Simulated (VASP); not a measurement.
# EuAl2Ga2 (I4/mmm) in VASP: single point with PBE

Aim: the single point of EuAl2Ga2 with PBE.

Program: VASP 6.6.1. These are calculated values, not measurements. Logs are shortened: lines on timing, memory, paths and dates and some standing lists are left out, and cuts for length are marked.

## 1. Starting point

Symmetry: I4/mmm, No. 139, tetragonal system. The conventional cell has a = 4.272 Å, b = 4.272 Å, c = 10.961 Å, α = 90.00°, β = 90.00°, γ = 90.00°. Around Eu (site symmetry 4/mmm) lie 8 Ga at 3.27 Å and 8 Al at 3.47 Å. Around Ga (site symmetry 4mm) lie 1 Ga at 2.50 Å and 4 Al at 2.60 Å. Al (site symmetry -4m2) has 4 Ga at 2.60 Å as nearest neighbours.

The cell is a database's computed one.

## 2. Single point, PBE, collinear spin, ferromagnetic start

INCAR reads:

```
  PREC = Accurate
  ENCUT = 520
  EDIFF = 1E-6
  ISMEAR = -1
  SIGMA = 0.05
  LREAL = F
  LASPH = T
  NELM = 100
  ALGO = Normal
  ISIF = 2
  LWAVE = F
  LCHARG = F
  ISPIN = 2
  MAGMOM = 8.5 0 0 0 0
  LORBIT = 11
  LMAXMIX = 6
  GGA = PE
```

KPOINTS reads:

```
regular mesh
0
Gamma
  9 9 9
```

POSCAR reads:

```
EuAl2Ga2
1.0
   -2.1361520742      2.1361520742      5.4806055178
    2.1361520742     -2.1361520742      5.4806055178
    2.1361520742      2.1361520742     -5.4806055178
Eu Ga Al
1 2 2
Direct
    0.0000000000      0.0000000000      0.0000000000
    0.3858783200      0.3858783200      0.0000000000
    0.6141216800      0.6141216800      0.0000000000
    0.2500000000      0.7500000000      0.5000000000
    0.7500000000      0.2500000000      0.5000000000
```

Potentials or basis: VASP PAW PBE potentials, release 64 (Eu, Ga_d, Al).

On the command line:

```
$ cat potpaw_PBE.64/Eu/POTCAR potpaw_PBE.64/Ga_d/POTCAR potpaw_PBE.64/Al/POTCAR > POTCAR
$ mpirun -np 1 vasp_std > vasp.out
```

OUTCAR:

```text
PREC = Accurate
   ENCUT = 520
   EDIFF = 1E-6
   ISMEAR = -1
   LREAL = F
   LASPH = T
   NELM = 100
   ISIF = 2
   ISPIN = 2
   LORBIT = 11
   GGA = PE

 ion  position               nearest neighbor table
   1  0.000  0.000  0.000-
   2  0.386  0.386  0.000-   3 2.50   4 2.60   5 2.60   4 2.60   5 2.60
   3  0.614  0.614  0.000-   2 2.50   5 2.60   4 2.60   4 2.60   5 2.60
   4  0.250  0.750  0.500-   2 2.60   3 2.60   2 2.60   3 2.60   5 3.02   5 3.02   5 3.02   5 3.02

   5  0.750  0.250  0.500-   2 2.60   3 2.60   2 2.60   3 2.60   4 3.02   4 3.02   4 3.02   4 3.02

  LATTYP: Found a body centered tetragonal cell.
 ALAT       =     4.2723041484
 C/A-ratio  =     2.5656438902

  Lattice vectors:

 A1 = (  -2.1361520742,   2.1361520742,   5.4806055178)
 A2 = (   2.1361520742,  -2.1361520742,   5.4806055178)
 A3 = (   2.1361520742,   2.1361520742,  -5.4806055178)

Analysis of symmetry for initial positions (statically):
=====================================================================
 Subroutine PRICEL returns:
 Original cell was already a primitive cell.

 Routine SETGRP: Setting up the symmetry group for a
 body centered tetragonal supercell.

 Subroutine GETGRP returns: Found 16 space group operations
 (whereof 16 operations were pure point group operations)
 out of a pool of 16 trial point group operations.

The static configuration has the point symmetry D_4h.

Analysis of symmetry for dynamics (positions and initial velocities):
=====================================================================
 Subroutine PRICEL returns:
 Original cell was already a primitive cell.

 Routine SETGRP: Setting up the symmetry group for a
 body centered tetragonal supercell.

 Subroutine GETGRP returns: Found 16 space group operations
 (whereof 16 operations were pure point group operations)
 out of a pool of 16 trial point group operations.

The dynamic configuration has the point symmetry D_4h.

Analysis of structural, dynamic, and magnetic symmetry:
=====================================================================
 Subroutine PRICEL returns:
 Original cell was already a primitive cell.

 Routine SETGRP: Setting up the symmetry group for a
 body centered tetragonal supercell.

 Subroutine GETGRP returns: Found 16 space group operations
 (whereof 16 operations were pure point group operations)
 out of a pool of 16 trial point group operations.

The overall configuration has the point symmetry D_4h.

 Subroutine INISYM returns: Found 16 space group operations
 (whereof 16 operations are pure point group operations),
 and found     1 'primitive' translations

----------------------------------------------------------------------------------------

                                     Primitive cell

  volume of cell :     100.0352

  direct lattice vectors                    reciprocal lattice vectors
    -2.136152074  2.136152074  5.480605518     0.000000000  0.234065733  0.091230795
     2.136152074 -2.136152074  5.480605518     0.234065733  0.000000000  0.091230795
     2.136152074  2.136152074 -5.480605518     0.234065733  0.234065733  0.000000000

  length of vectors
     6.258061058  6.258061058  6.258061058     0.251216690  0.251216690  0.331018933

  position of ions in fractional coordinates (direct lattice)
     0.000000000  0.000000000  0.000000000
     0.385878320  0.385878320  0.000000000
     0.614121680  0.614121680  0.000000000
     0.250000000  0.750000000  0.500000000
     0.750000000  0.250000000  0.500000000

  ion indices of the primitive-cell ions
   primitive index   ion index
                 1           1
                 2           2
                 3           3
                 4           4
                 5           5

----------------------------------------------------------------------------------------

 KPOINTS: regular mesh

Automatic generation of k-mesh.
 Grid dimensions read from file:
 generate k-points for:    9    9    9

 Generating k-lattice:

  Cartesian coordinates                     Fractional coordinates (reciprocal lattice)
     0.000000000  0.026007304  0.010136755     0.111111111 -0.000000000  0.000000000
     0.026007304  0.000000000  0.010136755    -0.000000000  0.111111111  0.000000000
     0.026007304  0.026007304  0.000000000     0.000000000  0.000000000  0.111111111

  Length of vectors
     0.027912966  0.027912966  0.036779881

  Shift w.r.t. Gamma in fractional coordinates (k-lattice)
     0.000000000  0.000000000  0.000000000

 Subroutine IBZKPT returns following result:
 ===========================================

 Found     75 irreducible k-points:

 Following reciprocal coordinates:
            Coordinates               Weight
  0.000000  0.000000  0.000000      1.000000
  0.111111 -0.000000  0.000000      8.000000
  0.222222  0.000000  0.000000      8.000000
  0.333333  0.000000  0.000000      8.000000
  0.444444  0.000000  0.000000      8.000000
  0.111111  0.111111  0.000000      8.000000
[... 16 lines left out ...]
 -0.333333  0.333333  0.000000      4.000000
  0.444444  0.444444 -0.000000      8.000000
 [... further k-points ...]
   k-points           NKPTS =     75   k-points in BZ     NKDIM =     75   number of bands    NBANDS=     33
   number of dos      NEDOS =    301   number of ions     NIONS =      5
   total plane-waves  NPLWV = 110592
   dimension x,y,z NGX =    48 NGY =   48 NGZ =   48
   dimension x,y,z NGXF=    96 NGYF=   96 NGZF=   96
   ions per type =               1   2   2
   NGX,Y,Z   is equivalent  to a cutoff of  12.75, 12.75, 12.75 a.u.
   NGXF,Y,Z  is equivalent  to a cutoff of  25.50, 25.50, 25.50 a.u.
 SYSTEM =  unknown system
   PREC   = accura    normal or accurate (medium, high low for compatibility)
   ISTART =      0    job   : 0-new  1-cont  2-samecut
   ICHARG =      2    charge: 1-file 2-atom 10-const
   ISPIN  =      2    spin polarized calculation?
   LNONCOLLINEAR =      F non collinear calculations
   LSORBIT =      F    spin-orbit coupling
   LASPH  =      T    aspherical Exc in radial PAW
   ENCUT  =  520.0 eV  38.22 Ry    6.18 a.u.  11.64 11.64 11.64*2*pi/ulx,y,z
   NELM   =    100;   NELMIN=  2; NELMDL= -5     # of ELM steps
   EDIFF  = 0.1E-05   stopping-criterion for ELM
[... 8 lines left out ...]
   TEBEG  =    0.0;   TEEND  =   0.0 temperature during run
   PSTRESS=    0.0 pullay stress
   NELECT =      49.0000    total number of electrons
   NUPDOWN=      -1.0000    fix difference up-down
   EMIN   =  10.00;   EMAX   =-10.00  energy-range for DOS
   EFERMI =   0.00;   METHOD = LEGACY
   ISMEAR =    -1;   SIGMA  =   0.05  broadening in eV -4-tet -1-fermi 0-gaus
   EFERMI_NEDOS =   21; number of points for ismear=-14 and -15
   IALGO  =     38    algorithm
   IMIX   =      4    mixing-type and parameters
     AMIX     =   0.40;   BMIX     =  1.00
     AMIX_MAG =   1.60;   BMIX_MAG =  1.00
  volume/ion in A,a.u.               =      20.01       135.01
  Fermi-wavevector in a.u.,A,eV,Ry     =   1.290494  2.438680 22.658790  1.665374
  Thomas-Fermi vector in A             =   2.422322
   LORBIT       =     11    0 simple, 1 ext, 2 COOP (PROOUT), +10 PAW based schemes
   GGA     = PE    functional components
   LHFCALC =     F    Hartree Fock is set to
   AEXX    =    0.0000 exact exchange contribution
   IVDW    =     0    specifies the selected vdW correction
   LEPSILON=     F    determine dielectric tensor
   LRPA    =     F    only Hartree local field effects (RPA)
 spin polarized calculation
  energy-cutoff  :      520.00
  volume of cell :      100.04
 maximum number of plane-waves:      2716
   NGX = 23   NGY = 23   NGZ = 23

 number of electron      49.0000001 magnetization       6.9835975

 Free energy of the ion-electron system (eV)
  ---------------------------------------------------
  ext. energy  EPLUGINS =         0.00000000
  ---------------------------------------------------
  free energy    TOTEN  =       -26.88956591 eV

  energy without entropy =      -26.87115702  energy(sigma->0) =      -26.88036147

 E-fermi :   5.9062     XC(G=0): -10.5042

 val. band max:        5.9035369806   @ k =   0.4444   0.3333   0.1111
 cond. band min:       5.9069749148   @ k =   0.4444   0.0000   0.0000
 fundamental gap:      0.0034379342
 Fermi energy:         5.9062462152

 spin component 1

 k-point     1 :       0.0000    0.0000    0.0000
  band No.  band energies     occupation
      1     -35.5416      1.00000
      2     -14.3616      1.00000
      3     -14.2658      1.00000
      4     -14.2658      1.00000
      5      -9.2906      1.00000
      6      -9.1746      1.00000
[... 25 lines left out ...]
     32       8.7530      0.00000
     33       8.7864      0.00000
[... 797 lines left out ...]
      3     -14.3659      1.00000
      4     -14.3360      1.00000
      5      -9.2881      1.00000
      6      -9.2018      1.00000
[... 25 lines left out ...]
     32       8.9895      0.00000
     33       9.9664      0.00000

 [... further k-points ...]

 spin component 2

 k-point     1 :       0.0000    0.0000    0.0000
  band No.  band energies     occupation
      1     -32.4789      1.00000
      2     -12.1635      1.00000
      3     -12.0483      1.00000
      4     -12.0483      1.00000
      5      -9.2931      1.00000
      6      -9.1724      1.00000
[... 25 lines left out ...]
     32      10.3876      0.00000
     33      10.3876      0.00000
[... 797 lines left out ...]
      3     -12.1845      1.00000
      4     -12.1263      1.00000
      5      -9.2906      1.00000
      6      -9.1989      1.00000
[... 25 lines left out ...]
     32      10.3513      0.00000
     33      10.9809      0.00000

 [... further k-points ...]
[... 5 lines left out ...]
  --------------------------------------------------------------------------------------
  -------------------------------------------------------------------------------------
  Total        0.5901444      0.5901444      0.6855594      0.0000000      0.0000000      0.0000000
  in kB        9.4518323      9.4518323     10.9800121      0.0000000      0.0000000      0.0000000
  external PRESSURE =       9.9612255 kB  Pullay stress =       0.0000000 kB

 VOLUME and BASIS-vectors are now :
 -----------------------------------------------------------------------------
  energy-cutoff  :      520.00
  volume of cell :      100.04
      direct lattice vectors                 reciprocal lattice vectors
    -2.136152074  2.136152074  5.480605518     0.000000000  0.234065733  0.091230795
     2.136152074 -2.136152074  5.480605518     0.234065733  0.000000000  0.091230795
     2.136152074  2.136152074 -5.480605518     0.234065733  0.234065733  0.000000000

 POSITION                                       TOTAL-FORCE (eV/Angst)
 -----------------------------------------------------------------------------------
      0.00000      0.00000      0.00000        -0.000000     -0.000000      0.000000
      0.00000      0.00000      4.22969         0.000000      0.000000      0.096366
      0.00000      0.00000      6.73152        -0.000000     -0.000000     -0.096366
      2.13615      0.00000      2.74030        -0.000000     -0.000000      0.000000
      0.00000      2.13615      2.74030        -0.000000     -0.000000     -0.000000
 -----------------------------------------------------------------------------------
    total drift:                                0.000000     -0.000000      0.000000

  FREE ENERGIE OF THE ION-ELECTRON SYSTEM (eV)
  ---------------------------------------------------
  free  energy   TOTEN  =       -26.8895659147 eV

  energy  without entropy=      -26.8711570184  energy(sigma->0) =      -26.88036147

 total charge

# of ion       s       p       d       f       tot
--------------------------------------------------
    1        2.032   5.730   0.394   6.590  14.747
    2        0.916   0.903   9.947   0.000  11.767
    3        0.916   0.903   9.947   0.000  11.767
    4        0.413   0.362   0.000   0.000   0.775
    5        0.413   0.362   0.000   0.000   0.775
--------------------------------------------------
tot          4.690   8.261  20.289   6.590  39.830

 magnetization (x)

# of ion       s       p       d       f       tot
--------------------------------------------------
    1       -0.012  -0.110   0.105   6.563   6.547
    2       -0.002  -0.012   0.004   0.000  -0.009
    3       -0.002  -0.012   0.004   0.000  -0.009
    4       -0.006  -0.004   0.000   0.000  -0.010
    5       -0.006  -0.004   0.000   0.000  -0.010
--------------------------------------------------
tot         -0.027  -0.141   0.113   6.563   6.508
```

It took 23 min on 1 thread of Intel Xeon Platinum 8488C (Sapphire Rapids), shared host; peak memory 0.7 GiB.

What came out:

- Free energy: -26.8896 eV
- Pressure: 1.0 GPa
- Largest force: 0.096 eV/Å
- Band gap on the k mesh: none (metal or under the smearing width)
- Net moment: 6.98 μB per cell
- Site moments: Eu +6.55; Ga -0.01; Al -0.01 μB
- Valence electrons inside the program's atomic spheres: Eu 14.75; Ga 11.77; Al 0.78

Forces in eV/Å, atoms in the order of the input:
```
Eu   0.000  0.000  0.000
Ga   0.000  0.000  0.096
Ga   0.000  0.000 -0.096
Al   0.000  0.000  0.000
Al   0.000  0.000  0.000
```

Caveat: spin-orbit coupling is left out, which moves the levels of the heavy elements; without U or exact exchange the f levels are misplaced, which can shift volumes.
